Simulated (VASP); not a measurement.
# A VASP study of Nb2Cu3O8 (LDA): structure first, properties next, part 2 of 6

Aim: relax Nb2Cu3O8 with LDA, compute its properties on that cell and hold them against experiment. The start is a computed cell from the Materials Project.

VASP 6.6.1; LDA, no spin polarisation; plane waves and PAW (Nb_sv, Cu, O).

So far. Step 2 (First try): The fault in the input: ionic step far too long (POTIM = 2.0 and IBRION = 1). Lower POTIM, or use IBRION = 2.

**3. Full relaxation (LDA)**

The start need not lie at this functional's minimum. ISIF = 3 frees volume, shape and positions, and EDIFFG sets the threshold on forces and stress at which the search stops.

Input file INCAR:

```
SYSTEM = Nb2Cu3O8
PREC = Accurate
ENCUT = 520
EDIFF = 1E-06
NELM = 100
ISMEAR = 0
SIGMA = 0.05
LREAL = .FALSE.
ALGO = Normal
GGA = CA
NBANDS = 66
LASPH = .TRUE.
LORBIT = 11
LWAVE = .FALSE.
LCHARG = .FALSE.
KPAR = 8
IBRION = 2
NSW = 60
ISIF = 3
EDIFFG = -0.01
```

Input file POSCAR:

```
Nb2Cu3O8
1.0
    5.2589878548      0.0000000000      0.0000000000
    2.1890820587      5.0735704992      0.0000000000
    0.8872636750      1.5364418963      5.9555688521
Nb Cu O
2 3 8
Direct
    0.7817840000      0.4579770000      0.3460740000
    0.2182160000      0.5420230000      0.6539260000
    0.0000000000      0.0000000000      0.0000000000
    0.5363110000      0.9331160000      0.7535590000
    0.4636890000      0.0668840000      0.2464410000
    0.7612500000      0.7996060000      0.1071560000
    0.2387500000      0.2003940000      0.8928440000
    0.7372160000      0.2543130000      0.1670830000
    0.2627840000      0.7456870000      0.8329170000
    0.6310410000      0.2625690000      0.6241130000
    0.3689590000      0.7374310000      0.3758870000
    0.8300330000      0.6857730000      0.6011530000
    0.1699670000      0.3142270000      0.3988470000
```

Input file KPOINTS:

```
Automatic mesh
0
Gamma
5 5 4
0 0 0
```

PAW data sets: Nb_sv, Cu and O (LDA family, release 64).

Command:

```console
$ mpirun -np 8 vasp_std
```

Output:

```text
[banner, memory and clock lines left out]
running    8 mpi-ranks, on    1 nodes
 distrk:  each k-point on    1 cores,    8 groups
 distr:  one band on    1 cores,    1 groups

 POSCAR found type information on POSCAR NbCuO
 POSCAR found :  3 types and      13 ions
 [... a notice as in an earlier step ...]

 LDA part: xc-table for (Slater(with rela. corr.)+CA(PZ))
 , standard interpolation
 POSCAR, INCAR and KPOINTS ok, starting setup
 FFT: planning ... GRIDC
 FFT: planning ... GRID_SOFT
 FFT: planning ... GRID
 WAVECAR not read
 entering main loop
       N       E                     dE             d eps       ncg     rms          rms(c)
[... 25 cycles as in an earlier step ...]
   1 F= -.10340119E+03 E0= -.10339422E+03  d E =-.103401E+03
 curvature:   0.00 expect dE= 0.000E+00 dE for cont linesearch  0.000E+00
 trial: gam= 0.00000 g(F)=  0.951E-01 g(S)=  0.222E+01 ort = 0.000E+00 (trialstep = 0.100E+01)
 search vector abs. value=  0.232E+01
 bond charge predicted
       N       E                     dE             d eps       ncg     rms          rms(c)
DAV:   1    -0.129487569821E+03   -0.26086E+02   -0.64004E+02  9238   0.269E+02    0.481E+01
DAV:   2    -0.120017005730E+03    0.94706E+01   -0.25978E+02 10280   0.236E+02    0.238E+01
DAV:   3    -0.103160548392E+03    0.16856E+02   -0.63186E+01  8798   0.191E+02    0.104E+01
DAV:   4    -0.106878331055E+03   -0.37178E+01   -0.64077E+01 12472   0.967E+01    0.170E+01
DAV:   5    -0.102862958162E+03    0.40154E+01   -0.62937E+00 10752   0.698E+01    0.472E+00
DAV:   6    -0.102818084246E+03    0.44874E-01   -0.16465E+00 12208   0.981E+00    0.414E+00
DAV:   7    -0.103010858780E+03   -0.19277E+00   -0.26094E+00 12440   0.150E+01    0.558E+00
DAV:   8    -0.102968890223E+03    0.41969E-01   -0.33428E+00 11728   0.211E+01    0.455E+00
DAV:   9    -0.102892909727E+03    0.75980E-01   -0.13236E+00 11168   0.113E+01    0.221E+00
DAV:  10    -0.102864889281E+03    0.28020E-01   -0.45951E-01 12648   0.453E+00    0.169E+00
DAV:  11    -0.102862217583E+03    0.26717E-02   -0.29541E-01 11230   0.428E+00    0.154E+00
DAV:  12    -0.102851153898E+03    0.11064E-01   -0.69004E-02 11464   0.183E+00    0.981E-02
DAV:  13    -0.102850996457E+03    0.15744E-03   -0.17712E-02 12268   0.904E-01    0.787E-01
DAV:  14    -0.102849194230E+03    0.18022E-02   -0.11852E-02 11904   0.816E-01    0.149E-01
DAV:  15    -0.102848686748E+03    0.50748E-03   -0.51893E-04 11328   0.287E-01    0.225E-01
DAV:  16    -0.102848553773E+03    0.13298E-03   -0.63479E-04 10952   0.198E-01    0.734E-02
DAV:  17    -0.102848505318E+03    0.48455E-04   -0.15311E-05  8776   0.873E-02    0.653E-02
DAV:  18    -0.102848489355E+03    0.15963E-04   -0.96621E-05  6768   0.943E-02    0.481E-03
DAV:  19    -0.102848486390E+03    0.29659E-05   -0.83813E-06  7112   0.294E-02    0.124E-02
DAV:  20    -0.102848486198E+03    0.19131E-06   -0.24451E-06  4920   0.125E-02
   2 F= -.10284849E+03 E0= -.10284230E+03  d E =0.552704E+00
[... from here on, the cycles between the ionic steps are left out ...]
   3 F= -.10392707E+03 E0= -.10392026E+03  d E =-.525880E+00
   4 F= -.10392739E+03 E0= -.10392059E+03  d E =-.526201E+00
   5 F= -.10399385E+03 E0= -.10398790E+03  d E =-.664587E-01
   6 F= -.10399544E+03 E0= -.10398935E+03  d E =-.680491E-01
   7 F= -.10403462E+03 E0= -.10402875E+03  d E =-.391770E-01
   8 F= -.10403653E+03 E0= -.10403073E+03  d E =-.410869E-01
   9 F= -.10406917E+03 E0= -.10406369E+03  d E =-.326446E-01
  10 F= -.10407333E+03 E0= -.10406804E+03  d E =-.367990E-01
  11 F= -.10409089E+03 E0= -.10408588E+03  d E =-.175619E-01
  12 F= -.10409121E+03 E0= -.10408625E+03  d E =-.178818E-01
  13 F= -.10410192E+03 E0= -.10409697E+03  d E =-.107140E-01
  14 F= -.10410216E+03 E0= -.10409721E+03  d E =-.109577E-01
  15 F= -.10410498E+03 E0= -.10410002E+03  d E =-.281174E-02
  16 F= -.10410538E+03 E0= -.10410043E+03  d E =-.321297E-02
  17 F= -.10410662E+03 E0= -.10410165E+03  d E =-.123909E-02
  18 F= -.10410662E+03 E0= -.10410165E+03  d E =-.124069E-02
  19 F= -.10410750E+03 E0= -.10410253E+03  d E =-.883472E-03
  20 F= -.10410751E+03 E0= -.10410253E+03  d E =-.889897E-03
  21 F= -.10410837E+03 E0= -.10410338E+03  d E =-.858555E-03
  22 F= -.10410854E+03 E0= -.10410356E+03  d E =-.103503E-02
  23 F= -.10410899E+03 E0= -.10410403E+03  d E =-.442831E-03
  24 F= -.10410899E+03 E0= -.10410404E+03  d E =-.442570E-03
  25 F= -.10410939E+03 E0= -.10410444E+03  d E =-.403020E-03
  26 F= -.10410951E+03 E0= -.10410457E+03  d E =-.522191E-03
  27 F= -.10410966E+03 E0= -.10410472E+03  d E =-.150644E-03
  28 F= -.10410966E+03 E0= -.10410473E+03  d E =-.153098E-03
  29 F= -.10410977E+03 E0= -.10410485E+03  d E =-.112021E-03
  30 F= -.10410981E+03 E0= -.10410490E+03  d E =-.145265E-03
  31 F= -.10410989E+03 E0= -.10410500E+03  d E =-.824761E-04
  32 F= -.10410990E+03 E0= -.10410501E+03  d E =-.889742E-04
  33 F= -.10410987E+03 E0= -.10410499E+03  d E =-.629119E-04
  34 F= -.10410989E+03 E0= -.10410501E+03  d E =-.875781E-04
  35 F= -.10410994E+03 E0= -.10410506E+03  d E =-.468024E-04
  36 F= -.10410994E+03 E0= -.10410506E+03  d E =-.496245E-04
 curvature:  -1.33 expect dE=-0.113E-03 dE for cont linesearch -0.619E-06
 trial: gam= 0.41215 g(F)=  0.698E-04 g(S)=  0.146E-04 ort = 0.139E-04 (trialstep = 0.865E+00)
 search vector abs. value=  0.166E-03
 bond charge predicted
       N       E                     dE             d eps       ncg     rms          rms(c)
DAV:   1    -0.104109906023E+03    0.38461E-04   -0.28519E-02  7140   0.870E-01    0.492E-02
DAV:   2    -0.104109999245E+03   -0.93222E-04   -0.13083E-03  9630   0.258E-01    0.321E-02
DAV:   3    -0.104110016748E+03   -0.17503E-04   -0.27369E-04 11648   0.217E-01    0.753E-02
DAV:   4    -0.104109998303E+03    0.18445E-04   -0.34927E-04  8696   0.204E-01    0.340E-02
DAV:   5    -0.104109987965E+03    0.10338E-04   -0.82673E-05  9584   0.956E-02    0.165E-02
DAV:   6    -0.104109985316E+03    0.26490E-05   -0.15391E-05  6334   0.514E-02    0.426E-03
DAV:   7    -0.104109985077E+03    0.23914E-06   -0.23902E-06  4224   0.167E-02
  37 F= -.10410999E+03 E0= -.10410509E+03  d E =-.412575E-04
 trial-energy change:   -0.000041  1 .order   -0.000047   -0.000078   -0.000017
 step:   1.0983(harm=  1.0983)  dis= 0.00105  next Energy=  -104.109993 (dE=-0.495E-04)
 reached required accuracy - stopping structural energy minimisation
```

It took 34 min on 8 MPI ranks of Intel Xeon Platinum 8259CL at 2.50GHz (Skylake/Cascade Lake), shared host; peak memory 4.5 GiB; 4.5 h of CPU time.

OUTCAR, selected parts (step 3):

```text
ion  position               nearest neighbor table
   1  0.782  0.458  0.346-   8 1.88  13 1.91  10 2.00   6 2.02  11 2.13  12 2.38
   2  0.218  0.542  0.654-   9 1.88  12 1.91  11 2.00   7 2.02  10 2.13  13 2.38
   3  0.000  0.000  0.000-   6 1.92   7 1.92   8 1.96   9 1.96
   4  0.536  0.933  0.754-  12 1.95   7 1.97  10 2.00   9 2.02
   5  0.464  0.067  0.246-  13 1.95   6 1.97  11 2.00   8 2.02
   6  0.761  0.800  0.107-   3 1.92   5 1.97   1 2.02
   7  0.239  0.200  0.893-   3 1.92   4 1.97   2 2.02
   8  0.737  0.254  0.167-   1 1.88   3 1.96   5 2.02
   9  0.263  0.746  0.833-   2 1.88   3 1.96   4 2.02
  10  0.631  0.263  0.624-   4 2.00   1 2.00   2 2.13
  11  0.369  0.737  0.376-   5 2.00   2 2.00   1 2.13
  12  0.830  0.686  0.601-   2 1.91   4 1.95   1 2.38
  13  0.170  0.314  0.399-   1 1.91   5 1.95   2 2.38

  LATTYP: Found a triclinic cell.
 ALAT       =     5.5256852851
 B/A-ratio  =     2.3732661844
 C/A-ratio  =     0.9517349584
 COS(alpha) =     0.0004910764
 COS(beta)  =     0.3961648096
 COS(gamma) =     0.8182278797

 Subroutine GETGRP returns: Found  2 space group operations
 (whereof  2 operations were pure point group operations)

The static configuration has the point symmetry S_2 .

 Found     51 irreducible k-points:

   k-points           NKPTS =     51   k-points in BZ     NKDIM =     51   number of bands    NBANDS=     66

   dimension x,y,z NGX =    40 NGY =   42 NGZ =   48
   dimension x,y,z NGXF=    80 NGYF=   84 NGZF=   96

   ENCUT  =  520.0 eV  38.22 Ry    6.18 a.u.   9.78 10.27 11.55*2*pi/ulx,y,z

   NELECT =     107.0000    total number of electrons

 k-points in reciprocal lattice and weights: Automatic mesh
   0.00000000  0.00000000  0.00000000       0.010
   0.20000000  0.00000000  0.00000000       0.020
   0.40000000 -0.00000000  0.00000000       0.020
   0.00000000  0.20000000 -0.00000000       0.020
   0.20000000  0.20000000  0.00000000       0.020
   0.40000000  0.20000000  0.00000000       0.020
  -0.40000000  0.20000000 -0.00000000       0.020
  -0.20000000  0.20000000 -0.00000000       0.020
   0.00000000  0.40000000 -0.00000000       0.020
[...]
-0.40000000  0.40000000  0.50000000       0.020
  -0.20000000  0.40000000  0.50000000       0.020

 average (electrostatic) potential at core
       1 -83.8432       2 -83.8432       3 -66.7285       4 -66.0193       5 -66.0193
       6 -70.9343       7 -70.9343       8 -71.0815       9 -71.0815      10 -70.6951
      11 -70.6951      12 -70.9353      13 -70.9353

 E-fermi :   5.4181

 k-point     1 :       0.0000    0.0000    0.0000
  band No.  band energies     occupation
    ...
     50       4.3462      2.00000
     51       4.7715      2.00000
     52       5.0356      2.00000
     53       5.2752      1.99995
     54       5.3680      1.84331
     55       5.5205      0.00375
     56       7.9238      0.00000
     57       8.1792      0.00000
     58       8.4009      0.00000
     59       8.4497      0.00000
    ...

 k-point     2 :       0.2000    0.0000    0.0000
  band No.  band energies     occupation
    ...
     49       4.1397      2.00000
     50       4.3174      2.00000
     51       4.7542      2.00000
     52       4.9309      2.00000
     53       5.1117      2.00000
     54       5.5518      0.00015
     55       5.7673      0.00000
     56       7.9325      0.00000
     57       8.0585      0.00000
     58       8.3193      0.00000
    ...

 k-point     3 :       0.4000   -0.0000    0.0000
  band No.  band energies     occupation
    ...
     49       4.1064      2.00000
     50       4.2419      2.00000
     51       4.7045      2.00000
     52       4.8835      2.00000
     53       5.1819      2.00000
     54       5.6517      0.00000
     55       5.8681      0.00000
     56       7.8041      0.00000
     57       8.0094      0.00000
     58       8.2598      0.00000
    ...

  Total       -0.0223209     -0.0175414     -0.0214928      0.0002445      0.0230298      0.0062315
  in kB       -0.2512463     -0.1974482     -0.2419251      0.0027523      0.2592258      0.0701428
  external PRESSURE =      -0.2302066 kB  Pullay stress =       0.0000000 kB

  energy-cutoff  :      520.00
  volume of cell :      142.34
      direct lattice vectors                 reciprocal lattice vectors
     5.169709716  0.019980069 -0.056110424     0.193706731 -0.085391035 -0.005320787
     2.171737881  4.927524006 -0.016187462    -0.001375526  0.203369488 -0.054316675
     0.814210971  1.498657447  5.590571011     0.001940178 -0.000268182  0.178661929

 POSITION                                       TOTAL-FORCE (eV/Angst)
 -----------------------------------------------------------------------------------
      5.31663      2.82111      1.89823         0.000559     -0.000690      0.001426
      2.83903      3.62505      3.62005        -0.000559      0.000690     -0.001426
      0.81421      1.49866      5.59057         0.000000      0.000000     -0.000000
      5.45051      5.71478      4.20493         0.005206     -0.001495     -0.000458
      2.70515      0.73138      1.31334        -0.005206      0.001495      0.000458
      5.76423      4.10533      0.45157         0.000437     -0.005473      0.003730
      2.39143      2.34083      5.06670        -0.000437      0.005473     -0.003730
      4.49644      1.47201      0.90121        -0.003758      0.000709      0.004629
      3.65922      4.97415      4.61707         0.003758     -0.000709     -0.004629
      4.38820      2.26725      3.53479         0.001566      0.006745     -0.001373
      3.76746      4.17891      1.98348        -0.001566     -0.006745      0.001373
      6.24311      4.28079      3.28995         0.000981     -0.002303     -0.005872
      1.91255      2.16537      2.22833        -0.000981      0.002303      0.005872
 -----------------------------------------------------------------------------------
    total drift:                               -0.000000     -0.000000      0.000000

  FREE ENERGIE OF THE ION-ELECTRON SYSTEM (eV)
  ---------------------------------------------------
  free  energy   TOTEN  =      -104.1099850772 eV

  energy  without entropy=     -104.1002043192  energy(sigma->0) =     -104.10509470

 reached required accuracy - stopping structural energy minimisation

 total charge
# of ion       s       p       d       tot
------------------------------------------
    1        2.219   6.138   2.193  10.550
    2        2.219   6.138   2.193  10.550
    3        0.415   0.489   9.110  10.014
    4        0.356   0.417   9.163   9.936
    5        0.356   0.417   9.163   9.936
    6        1.561   3.441   0.000   5.002
    7        1.561   3.441   0.000   5.002
    8        1.561   3.451   0.000   5.013
    9        1.561   3.451   0.000   5.013
   10        1.559   3.467   0.000   5.026
   11        1.559   3.467   0.000   5.026
   12        1.557   3.471   0.000   5.028
   13        1.557   3.471   0.000   5.028
--------------------------------------------------
tot         18.041  41.259  31.821  91.122

[... 3 further parts left out ...]
```

CONTCAR:

```
Nb2Cu3O8
   1.00000000000000
     5.1697097162152588    0.0199800687871820   -0.0561104238594867
     2.1717378807515391    4.9275240060618035   -0.0161874616981126
     0.8142109710507334    1.4986574467313787    5.5905710105393238
  Nb              Cu              O
     2     3     8
Direct
     0.7788700958587242    0.4633087256673362    0.3486995428996660
     0.2211299041412760    0.5366912743326639    0.6513004571003338
     0.0000000000000000    0.0000000000000000    1.0000000000000000
     0.5454367149573437    0.9263163860555584    0.7603035231887521
     0.4545632850426566    0.0736836139444418    0.2396964768112483
     0.7636097294504129    0.8024417003256143    0.0907612953531833
     0.2363902705495870    0.1975582996743857    0.9092387046468163
     0.7404988084268314    0.2442264771595660    0.1693401742335503
     0.2595011915731685    0.7557735228404342    0.8306598257664496
     0.6376127277918034    0.2630545037799001    0.6394391332313614
     0.3623872722081964    0.7369454962200999    0.3605608667686382
     0.8262860871645249    0.6832949638777150    0.5987529352009101
     0.1737139128354747    0.3167050361222852    0.4012470647990898
```

This run has no spin polarisation, although Cu can carry a moment. Its electron count is odd, so without a moment it is a metal by construction. The k-mesh is coarse for a metal. After so large a change of volume the plane waves of the start cell no longer fit, so the final stress carries a basis-set error. Oxides and halides of Cu are often magnetic insulators, and a metal at this level, without U or exact exchange, may be an artefact. The run keeps the 2 symmetry operations of its start, so it cannot find a distortion of lower symmetry.

Relaxation path (22 of 37):

```tsv
step	energy less that of the first step (eV)	largest force (eV/Å)	pressure (GPa)	volume (Å³)
1	0.0000	0.5512	-14.05	158.91
3	-0.5259	0.7588	-0.77	148.64
4	-0.5262	0.7785	-0.43	148.42
6	-0.5942	0.3450	-0.14	146.63
8	-0.6353	0.3921	-0.44	145.35
10	-0.6721	0.2693	0.51	143.44
11	-0.6897	0.2319	-0.68	143.44
13	-0.7007	0.0896	0.29	142.38
15	-0.7038	0.0531	-0.05	142.53
16	-0.7042	0.1175	-0.15	142.54
18	-0.7054	0.0859	0.17	142.33
20	-0.7063	0.0634	-0.04	142.45
22	-0.7074	0.0551	-0.05	142.51
23	-0.7078	0.0415	0.00	142.47
25	-0.7082	0.0267	0.01	142.45
27	-0.7085	0.0187	-0.10	142.49
28	-0.7085	0.0185	-0.10	142.50
30	-0.7086	0.0212	0.04	142.39
32	-0.7087	0.0163	-0.02	142.38
34	-0.7087	0.0186	-0.02	142.37
35	-0.7088	0.0166	0.02	142.34
37	-0.7088	0.0071	-0.02	142.34
```

```tsv
cell as run	before	after	change
a (Å)	5.259	5.170	-1.7 %
b (Å)	5.526	5.385	-2.5 %
c (Å)	6.214	5.845	-5.9 %
α (°)	73.53	73.27	-0.4 %
β (°)	81.79	82.54	+0.9 %
γ (°)	66.66	65.99	-1.0 %
volume (Å³/atom)	12.22	10.95	-10.4 %
```

The atoms that moved most (Å, as changes of fractional coordinates times the final cell):

```tsv
atom	dx	dy	dz	length
O11	-0.048	-0.025	-0.085	0.101
O10	0.048	0.025	0.085	0.101
O6	0.005	-0.011	-0.092	0.093
O7	-0.005	0.011	0.092	0.093
Cu4	0.038	-0.023	0.037	0.058
Cu5	-0.038	0.023	-0.037	0.058
O8	-0.003	-0.046	0.013	0.048
O9	0.003	0.046	-0.013	0.048
```

Final coordinates:

```xyz
13
Lattice="5.1697 0.0200 -0.0561 2.1717 4.9275 -0.0162 0.8142 1.4987 5.5906" Properties=species:S:1:pos:R:3 pbc="T T T"
Nb    5.3166    2.8211    1.8982
Nb    2.8390    3.6251    3.6200
Cu    0.0000    0.0000    0.0000
Cu    5.4505    5.7148    4.2049
Cu    2.7051    0.7314    1.3133
O     5.7642    4.1053    0.4516
O     2.3914    2.3408    5.0667
O     4.4964    1.4720    0.9012
O     3.6592    4.9742    4.6171
O     4.3882    2.2672    3.5348
O     3.7675    4.1789    1.9835
O     6.2431    4.2808    3.2899
O     1.9126    2.1654    2.2283
```

This step gave:

```yaml
electrons: 107
bands: 66
irreducible_k_points: 51
symmetry_operations: 2
free_energy_toten: -104.1100 eV
energy_at_zero_smearing: -104.1051 eV
fermi_energy: 5.418 eV
pressure: -0.02302 GPa
metallic: yes
scf_cycles_over_all_ionic_steps: 368
```

It ends with a largest force of 0.007 eV/Å and a pressure of -0.02 GPa.

(Part 2 of 6 ends here.)

[Lines on the potential files, build, host, timing and source positions are cut from VASP's logs without a mark.]

[Logs are printed without paths, hosts, clocks, repeated set-up lines and the standing remarks that a program may print on its own settings, such as how far it seeks lower states.]

[Hosts, paths, dates, database ids (printed as entryN), source tags and the programs' standing remarks are cut or masked in the printed files.]

[A measured line is paired with the nearest computed mode of its activity, which favours agreement.]

[In band tables of VASP the shares of atoms and orbitals are scaled to a sum of 1 inside the atoms' spheres.]
